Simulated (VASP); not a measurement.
# Settings for GaP: free-energy difference between two settings

GaP, F-43m (no. 216), 8 atoms in the cell. PBE, thermodynamic integration between two settings; PAW potentials Ga, P (PBE set). VASP 6.6.1.

Wanted: free-energy difference within 2 meV/atom.

Temperature (K): 750; Difference taken: k mesh [4, 4, 4] less [2, 2, 2].

The series start from Coupling points: 2; Time per coupling point (ps): 0.3. Each series keeps the choices made before it, and each single choice may use up half of a tolerance.

## Coupling points

| Coupling points | Free-energy difference (meV/atom) | Time (s) |
|---|---|---|
| 1 | -76.3 | 352 |
| 2 | -76.3 | 712 |
| 3 (reference) | -76.3 | 1127 |

## Time per coupling point (ps)

| Time per coupling point (ps) | Free-energy difference (meV/atom) | Time (s) |
|---|---|---|
| 0.1 | -76.3 | 124 |
| 0.3 | -76.3 | 352 |
| 0.6 (reference) | -76.1 | 751 |

## Question

The rows run from the loosest to the tightest. For each series: choose the loosest value from which every tighter one stays within half of the tolerance.

## Answer

- Coupling points: 1
- Time per coupling point (ps): 0.1

A joint check of all choices isn't shown.

## The input

01/INCAR:
```
PREC = Normal
ENCUT = 290
EDIFF = 1e-05
LREAL = .FALSE.
ALGO = Fast
NELMIN = 4
NELM = 100
ISYM = 0
ISMEAR = 0
SIGMA = 0.05
LWAVE = .FALSE.
LCHARG = .FALSE.
IBRION = 0
ISIF = 2
TEBEG = 750
POTIM = 3.0
RANDOM_SEED = 888924 0 0
MDALGO = 2
SMASS = 0
VCAIMAGES = 0.5
NCORE_IN_IMAGE1 = 2
NSW = 33
```

02/INCAR:
```
PREC = Normal
ENCUT = 290
EDIFF = 1e-05
LREAL = .FALSE.
ALGO = Fast
NELMIN = 4
NELM = 100
ISYM = 0
ISMEAR = 0
SIGMA = 0.05
LWAVE = .FALSE.
LCHARG = .FALSE.
IBRION = 0
ISIF = 2
TEBEG = 750
POTIM = 3.0
RANDOM_SEED = 888924 0 0
MDALGO = 2
SMASS = 0
VCAIMAGES = 0.5
NCORE_IN_IMAGE1 = 2
NSW = 33
```

INCAR:
```
ALGO = Fast
EDIFF = 1E-5
ENCUT = 290
IBRION = 0
ISIF = 2
ISMEAR = 0
ISYM = 0
LCHARG = F
LREAL = F
LWAVE = F
MDALGO = 2
NCORE_IN_IMAGE1 = 2
NELM = 100
NELMIN = 4
NSW = 33
POTIM = 3.0
PREC = Normal
RANDOM_SEED = 888924 0 0
SIGMA = 0.05
SMASS = 0
TEBEG = 750
VCAIMAGES = 0.5
```

01/KPOINTS:
```
k-points
0
Gamma
  4 4 4
```

02/KPOINTS:
```
k-points
0
Gamma
  2 2 2
```

KPOINTS:
```
k-points
0
Gamma
  2 2 2
```

01/POSCAR:
```
GaP
1.0
    5.4505000000      0.0000000000      0.0000000000
    0.0000000000      5.4505000000      0.0000000000
    0.0000000000      0.0000000000      5.4505000000
Ga P
4 4
Direct
    0.0000000000      0.0000000000      0.0000000000
    0.0000000000      0.5000000000      0.5000000000
    0.5000000000      0.0000000000      0.5000000000
    0.5000000000      0.5000000000      0.0000000000
    0.2500000000      0.2500000000      0.2500000000
    0.2500000000      0.7500000000      0.7500000000
    0.7500000000      0.2500000000      0.7500000000
    0.7500000000      0.7500000000      0.2500000000
```

02/POSCAR:
```
GaP
1.0
    5.4505000000      0.0000000000      0.0000000000
    0.0000000000      5.4505000000      0.0000000000
    0.0000000000      0.0000000000      5.4505000000
Ga P
4 4
Direct
    0.0000000000      0.0000000000      0.0000000000
    0.0000000000      0.5000000000      0.5000000000
    0.5000000000      0.0000000000      0.5000000000
    0.5000000000      0.5000000000      0.0000000000
    0.2500000000      0.2500000000      0.2500000000
    0.2500000000      0.7500000000      0.7500000000
    0.7500000000      0.2500000000      0.7500000000
    0.7500000000      0.7500000000      0.2500000000
```

Commands:
```
cat potpaw_PBE.64/Ga/POTCAR potpaw_PBE.64/P/POTCAR > POTCAR
mpirun -np 4 vasp_std > vasp.out
```

The chosen input took VASP 6.6.1 124 s on 4 cores (AMD EPYC 9R45 (Zen 5)), a shared host.
